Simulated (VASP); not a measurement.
# MnRu (P-6m2) in VASP: single point with PBEsol

Aim: the single point of MnRu with PBEsol.

Everything below comes from runs of VASP 6.6.1. Logs are shortened: lines on timing, memory, paths and dates and some standing lists are left out, and cuts for length are marked.

## (1) The cell of the first run

It takes space group P-6m2 (No. 187, hexagonal). Conventional cell: a = 2.625 Å, b = 2.625 Å, c = 4.066 Å, α = 90.00°, β = 90.00°, γ = 120.00°. Within 3.3 Å of Mn (site symmetry -6m2) lie 6 Ru at 2.54 Å and 6 Mn at 2.63 Å. Within 3.3 Å of Ru (site symmetry -6m2) lie 6 Mn at 2.54 Å and 6 Ru at 2.63 Å.

## (2) Single point, PBEsol

POSCAR reads:

```
MnRu
1.0
    2.6252191426      0.0000000000      0.0000000000
   -1.3126095713      2.2735064680      0.0000000000
    0.0000000000      0.0000000000      4.0655071500
Mn Ru
1 1
Direct
    0.6666666667      0.3333333333      0.5000000000
    0.3333333333      0.6666666667      0.0000000000
```

INCAR.step1 reads:

```
SYSTEM = MnRu
PREC = Accurate
ENCUT = 400
EDIFF = 1E-6
ISMEAR = -1
SIGMA = 0.05
LREAL = .FALSE.
LASPH = .TRUE.
NELM = 120
ALGO = Normal
ISIF = 2
LWAVE = .FALSE.
LCHARG = .TRUE.
LMAXMIX = 4
GGA = PS
NBANDS = 20
GGA_COMPAT = .FALSE.
NEDOS = 2001
LORBIT = 11
```

KPOINTS.step1 reads:

```
regular mesh
0
G
  13 13 7
  0 0 0
```

INCAR.step2 reads:

```
SYSTEM = MnRu
PREC = Accurate
ENCUT = 400
EDIFF = 1E-6
ISMEAR = -5
SIGMA = 0.05
LREAL = .FALSE.
LASPH = .TRUE.
NELM = 120
ALGO = Normal
ISIF = 2
LWAVE = .FALSE.
LCHARG = .FALSE.
LMAXMIX = 4
GGA = PS
LORBIT = 11
NBANDS = 20
NEDOS = 2001
ICHARG = 11
GGA_COMPAT = .FALSE.
```

KPOINTS.step2 reads:

```
regular mesh
0
G
  20 20 11
  0 0 0
```

Potentials or basis: VASP PAW PBE potentials, release 64 (Mn_pv, Ru_pv).

On the command line:

```console
> cat potpaw_PBE.64/Mn_pv/POTCAR potpaw_PBE.64/Ru_pv/POTCAR > POTCAR
> cp INCAR.step1 INCAR
> cp KPOINTS.step1 KPOINTS
> mpirun -np 1 vasp_std > vasp.out
> cp INCAR.step2 INCAR
> cp KPOINTS.step2 KPOINTS
> mpirun -np 1 vasp_std > vasp.out
```

OUTCAR:

```text
SYSTEM = MnRu
   PREC = Accurate
   ENCUT = 400
   EDIFF = 1E-6
   ISMEAR = -5
   LREAL = .FALSE.
   LASPH = .TRUE.
   NELM = 120
   ISIF = 2
   GGA = PS
   LORBIT = 11
   ICHARG = 11

 ion  position               nearest neighbor table
   1  0.667  0.333  0.500-   2 2.54   2 2.54   2 2.54   2 2.54   2 2.54   2 2.54
   2  0.333  0.667  0.000-   1 2.54   1 2.54   1 2.54   1 2.54   1 2.54   1 2.54

  LATTYP: Found a hexagonal cell.
 ALAT       =     2.6252191426
 C/A-ratio  =     1.5486353440

  Lattice vectors:

 A1 = (   2.6252191426,   0.0000000000,   0.0000000000)
 A2 = (  -1.3126095713,   2.2735064680,   0.0000000000)
 A3 = (   0.0000000000,   0.0000000000,   4.0655071500)

Analysis of symmetry for initial positions (statically):
=====================================================================
 Subroutine PRICEL returns:
 Original cell was already a primitive cell.

 Routine SETGRP: Setting up the symmetry group for a
 hexagonal supercell.

 Subroutine GETGRP returns: Found 12 space group operations
 (whereof 12 operations were pure point group operations)
 out of a pool of 24 trial point group operations.

The static configuration has the point symmetry D_3h.

Analysis of symmetry for dynamics (positions and initial velocities):
=====================================================================
 Subroutine PRICEL returns:
 Original cell was already a primitive cell.

 Routine SETGRP: Setting up the symmetry group for a
 hexagonal supercell.

 Subroutine GETGRP returns: Found 12 space group operations
 (whereof 12 operations were pure point group operations)
 out of a pool of 24 trial point group operations.

The dynamic configuration has the point symmetry D_3h.

 Subroutine INISYM returns: Found 12 space group operations
 (whereof 12 operations are pure point group operations),
 and found     1 'primitive' translations

----------------------------------------------------------------------------------------

                                     Primitive cell

  volume of cell :      24.2648

  direct lattice vectors                    reciprocal lattice vectors
     2.625219143  0.000000000  0.000000000     0.380920581  0.219924600  0.000000000
    -1.312609571  2.273506468  0.000000000     0.000000000  0.439849199  0.000000000
     0.000000000  0.000000000  4.065507150     0.000000000  0.000000000  0.245971773

  length of vectors
     2.625219143  2.625219143  4.065507150     0.439849199  0.439849199  0.245971773

  position of ions in fractional coordinates (direct lattice)
     0.666666667  0.333333333  0.500000000
     0.333333333  0.666666667  0.000000000

  ion indices of the primitive-cell ions
   primitive index   ion index
                 1           1
                 2           2

----------------------------------------------------------------------------------------

 KPOINTS: regular mesh

Automatic generation of k-mesh.
 Grid dimensions read from file:
 generate k-points for:   20   20   11

 Generating k-lattice:

  Cartesian coordinates                     Fractional coordinates (reciprocal lattice)
     0.019046029  0.010996230  0.000000000     0.050000000  0.000000000  0.000000000
     0.000000000  0.021992460  0.000000000     0.000000000  0.050000000  0.000000000
     0.000000000  0.000000000  0.022361070     0.000000000  0.000000000  0.090909091

  Length of vectors
     0.021992460  0.021992460  0.022361070

  Shift w.r.t. Gamma in fractional coordinates (k-lattice)
     0.000000000  0.000000000  0.000000000

 TETIRR: Found   4310 inequivalent tetrahedra from    26400

 Subroutine IBZKPT returns following result:
 ===========================================

 Found    264 irreducible k-points:

 Following reciprocal coordinates:
            Coordinates               Weight
  0.000000  0.000000  0.000000      1.000000
  0.050000  0.000000  0.000000      6.000000
  0.100000  0.000000  0.000000      6.000000
  0.150000  0.000000  0.000000      6.000000
  0.200000  0.000000  0.000000      6.000000
  0.250000  0.000000  0.000000      6.000000
[... 16 lines left out ...]
  0.200000  0.100000  0.000000     12.000000
  0.250000  0.100000  0.000000     12.000000
 [... further k-points ...]
   k-points           NKPTS =    264   k-points in BZ     NKDIM =    264   number of bands    NBANDS=     20
   number of dos      NEDOS =   2001   number of ions     NIONS =      2
   total plane-waves  NPLWV =   9072
   dimension x,y,z NGX =    18 NGY =   18 NGZ =   28
   dimension x,y,z NGXF=    36 NGYF=   36 NGZF=   56
   ions per type =               1   1
   NGX,Y,Z   is equivalent  to a cutoff of  11.40, 11.40, 11.45 a.u.
   NGXF,Y,Z  is equivalent  to a cutoff of  22.80, 22.80, 22.90 a.u.
 SYSTEM =  MnRu
   PREC   = accura    normal or accurate (medium, high low for compatibility)
   ISTART =      0    job   : 0-new  1-cont  2-samecut
   ICHARG =     11    charge: 1-file 2-atom 10-const
   ISPIN  =      1    spin polarized calculation?
   LNONCOLLINEAR =      F non collinear calculations
   LSORBIT =      F    spin-orbit coupling
   LASPH  =      T    aspherical Exc in radial PAW
   ENCUT  =  400.0 eV  29.40 Ry    5.42 a.u.   4.28  4.28  6.63*2*pi/ulx,y,z
   NELM   =    120;   NELMIN=  2; NELMDL=  0     # of ELM steps
   EDIFF  = 0.1E-05   stopping-criterion for ELM
   LREAL  =      F    real-space projection
   EDIFFG = 0.1E-04   stopping-criterion for IOM
   NSW    =      0    number of steps for IOM
   IBRION =     -1    ionic relax: 0-MD 1-quasi-New 2-CG
   NFREE  =      0    steps in history (QN), initial steepest desc. (CG)
   ISIF   =      2    stress and relaxation
   ISYM   =      2    0-nonsym 1-usesym 2-fastsym
   POTIM  = 0.5000    time-step for ionic-motion
   TEBEG  =    0.0;   TEEND  =   0.0 temperature during run
   PSTRESS=    0.0 pullay stress
   NELECT =      27.0000    total number of electrons
   NUPDOWN=      -1.0000    fix difference up-down
   EMIN   =  10.00;   EMAX   =-10.00  energy-range for DOS
   EFERMI =   0.00;   METHOD = LEGACY
   ISMEAR =    -5;   SIGMA  =   0.05  broadening in eV -4-tet -1-fermi 0-gaus
   EFERMI_NEDOS =   21; number of points for ismear=-14 and -15
   IALGO  =     38    algorithm
   IMIX   =      4    mixing-type and parameters
     AMIX     =   0.40;   BMIX     =  1.00
     AMIX_MAG =   1.60;   BMIX_MAG =  1.00
  volume/ion in A,a.u.               =      12.13        81.87
  Fermi-wavevector in a.u.,A,eV,Ry     =   1.696435  3.205798 39.156100  2.877892
  Thomas-Fermi vector in A             =   2.777298
   LORBIT       =     11    0 simple, 1 ext, 2 COOP (PROOUT), +10 PAW based schemes
   GGA     = PS    functional components
   LHFCALC =     F    Hartree Fock is set to
   AEXX    =    0.0000 exact exchange contribution
   IVDW    =     0    specifies the selected vdW correction
   LEPSILON=     F    determine dielectric tensor
   LRPA    =     F    only Hartree local field effects (RPA)
 non-spin polarized calculation
 Fermi weights with tetrahedron method with Bloechl corrections
  energy-cutoff  :      400.00
  volume of cell :       24.26
 maximum number of plane-waves:       461
 NGX is ok and might be reduce to    18

 number of electron      27.0000054 magnetization

 Free energy of the ion-electron system (eV)
  ---------------------------------------------------
  ext. energy  EPLUGINS =         0.00000000
  ---------------------------------------------------
  free energy    TOTEN  =       -19.82834406 eV

  energy without entropy =      -19.82834406  energy(sigma->0) =      -19.82834406

 E-fermi :  11.6448     XC(G=0): -14.2421

 val. band max:       11.6865631944   @ k =   0.4500   0.0500   0.1818
 cond. band min:      11.6227778248   @ k =   0.1000   0.1000   0.1818
 fundamental gap:     -0.0637853695
 Fermi energy:        11.6447509296

 k-point     1 :       0.0000    0.0000    0.0000
  band No.  band energies     occupation
      1     -36.2505      2.00000
      2     -35.9607      2.00000
      3     -35.9607      2.00000
      4     -31.1879      2.00000
      5     -30.7271      2.00000
      6     -30.7271      2.00000
[... 12 lines left out ...]
     19      21.9679      0.00000
     20      22.1031      0.00000

 k-point     2 :       0.0500    0.0000    0.0000
  band No.  band energies     occupation
      1     -36.2485      2.00000
      2     -35.9691      2.00000
      3     -35.9627      2.00000
      4     -31.1856      2.00000
      5     -30.7527      2.00000
      6     -30.7329      2.00000
[... 12 lines left out ...]
     19      21.9625      0.00000
     20      22.0993      0.00000

 k-point     3 :       0.1000    0.0000    0.0000
  band No.  band energies     occupation
      1     -36.2426      2.00000
      2     -35.9928      2.00000
      3     -35.9684      2.00000
      4     -31.1789      2.00000
      5     -30.8262      2.00000
      6     -30.7496      2.00000
[... 12 lines left out ...]
     19      21.9451      0.00000
     20      22.0897      0.00000

 k-point     4 :       0.1500    0.0000    0.0000
  band No.  band energies     occupation
      1     -36.2332      2.00000
      2     -36.0300      2.00000
      3     -35.9775      2.00000
      4     -31.1684      2.00000
      5     -30.9401      2.00000
      6     -30.7758      2.00000
[... 12 lines left out ...]
     19      21.9136      0.00000
     20      22.0786      0.00000

 k-point     5 :       0.2000    0.0000    0.0000
  band No.  band energies     occupation
      1     -36.2217      2.00000
      2     -36.0770      2.00000
      3     -35.9887      2.00000
      4     -31.1553      2.00000
      5     -31.0820      2.00000
      6     -30.8083      2.00000
[... 12 lines left out ...]
     19      21.8678      0.00000
     20      22.0690      0.00000

 k-point     6 :       0.2500    0.0000    0.0000
  band No.  band energies     occupation
      1     -36.2089      2.00000
      2     -36.1286      2.00000
      3     -36.0013      2.00000
      4     -31.2367      2.00000
      5     -31.1405      2.00000
      6     -30.8444      2.00000
[... 12 lines left out ...]
     19      21.8017      0.00000
     20      22.0607      0.00000

 k-point     7 :       0.3000    0.0000    0.0000
  band No.  band energies     occupation
      1     -36.1960      2.00000
      2     -36.1801      2.00000
      3     -36.0142      2.00000
      4     -31.3892      2.00000
      5     -31.1256      2.00000
      6     -30.8807      2.00000
[... 12 lines left out ...]
     19      21.6389      0.00000
     20      22.0509      0.00000
[... 277 lines left out ...]
 k-point    20 :       0.4500    0.0500    0.0000
  band No.  band energies     occupation
      1     -36.2900      2.00000
      2     -36.1668      2.00000
      3     -36.0465      2.00000
      4     -31.7088      2.00000
      5     -31.0914      2.00000
      6     -30.9744      2.00000
[... 12 lines left out ...]
     19      22.0428      0.00000
     20      23.0741      0.00000

 k-point    21 :       0.1000    0.1000    0.0000
  band No.  band energies     occupation
      1     -36.2281      2.00000
      2     -36.0487      2.00000
      3     -35.9847      2.00000
      4     -31.1625      2.00000
      5     -30.9964      2.00000
      6     -30.7976      2.00000
[... 12 lines left out ...]
     19      21.9003      0.00000
     20      22.0753      0.00000

 k-point    22 :       0.1500    0.1000    0.0000
  band No.  band energies     occupation
      1     -36.2169      2.00000
      2     -36.0905      2.00000
      3     -35.9981      2.00000
      4     -31.1497      2.00000
      5     -31.1223      2.00000
      6     -30.8369      2.00000
[... 12 lines left out ...]
     19      21.8716      0.00000
     20      22.0693      0.00000

 k-point    23 :       0.2000    0.1000    0.0000
  band No.  band energies     occupation
      1     -36.2048      2.00000
      2     -36.1366      2.00000
      3     -36.0133      2.00000
      4     -31.2598      2.00000
      5     -31.1357      2.00000
      6     -30.8810      2.00000
[... 12 lines left out ...]
     19      21.8441      0.00000
     20      22.0636      0.00000

 k-point    24 :       0.2500    0.1000    0.0000
  band No.  band energies     occupation
      1     -36.1925      2.00000
      2     -36.1825      2.00000
      3     -36.0285      2.00000
      4     -31.3953      2.00000
      5     -31.1215      2.00000
      6     -30.9250      2.00000
[... 12 lines left out ...]
     19      21.7557      0.00000
     20      22.0536      0.00000

 [... further k-points ...]

------------------------ aborting loop because EDIFF is reached ----------------------------------------

  FORCE on cell =-STRESS in cart. coord.  units (eV):
  Direction    XX          YY          ZZ          XY          YZ          ZX
  --------------------------------------------------------------------------------------
  -------------------------------------------------------------------------------------
  Total       -1.4093966     -1.4093966     -0.9512878      0.0000000      0.0000000      0.0000000
  in kB      -93.0609124    -93.0609124    -62.8124946      0.0000000      0.0000000      0.0000000
  external PRESSURE =     -82.9781065 kB  Pullay stress =       0.0000000 kB

 VOLUME and BASIS-vectors are now :
 -----------------------------------------------------------------------------
  energy-cutoff  :      400.00
  volume of cell :       24.26
      direct lattice vectors                 reciprocal lattice vectors
     2.625219143  0.000000000  0.000000000     0.380920581  0.219924600  0.000000000
    -1.312609571  2.273506468  0.000000000     0.000000000  0.439849199  0.000000000
     0.000000000  0.000000000  4.065507150     0.000000000  0.000000000  0.245971773

 POSITION                                       TOTAL-FORCE (eV/Angst)
 -----------------------------------------------------------------------------------
      1.31261      0.75784      2.03275         0.000000      0.000000      0.000000
     -0.00000      1.51567      0.00000        -0.000000      0.000000      0.000000
 -----------------------------------------------------------------------------------
    total drift:                               -0.002222      0.001283     -0.000000

  FREE ENERGIE OF THE ION-ELECTRON SYSTEM (eV)
  ---------------------------------------------------
  free  energy   TOTEN  =       -19.8283440623 eV

  energy  without entropy=      -19.8283440623  energy(sigma->0) =      -19.82834406

 total charge

# of ion       s       p       d       tot
------------------------------------------
    1        0.394   6.369   5.115  11.878
    2        0.442   6.354   6.010  12.806
--------------------------------------------------
tot          0.836  12.723  11.125  24.684
```

Run time: 70 s. Hardware: 1 thread of Intel Xeon (Emerald Rapids), shared host; peak memory 0.21 GiB.

What came out:

* Valence electrons inside the program's atomic spheres: Mn 11.88; Ru 12.81

Caveat: the PAW data sets were made with another functional, which shifts forces and pressure a little; the run has no spin polarisation.
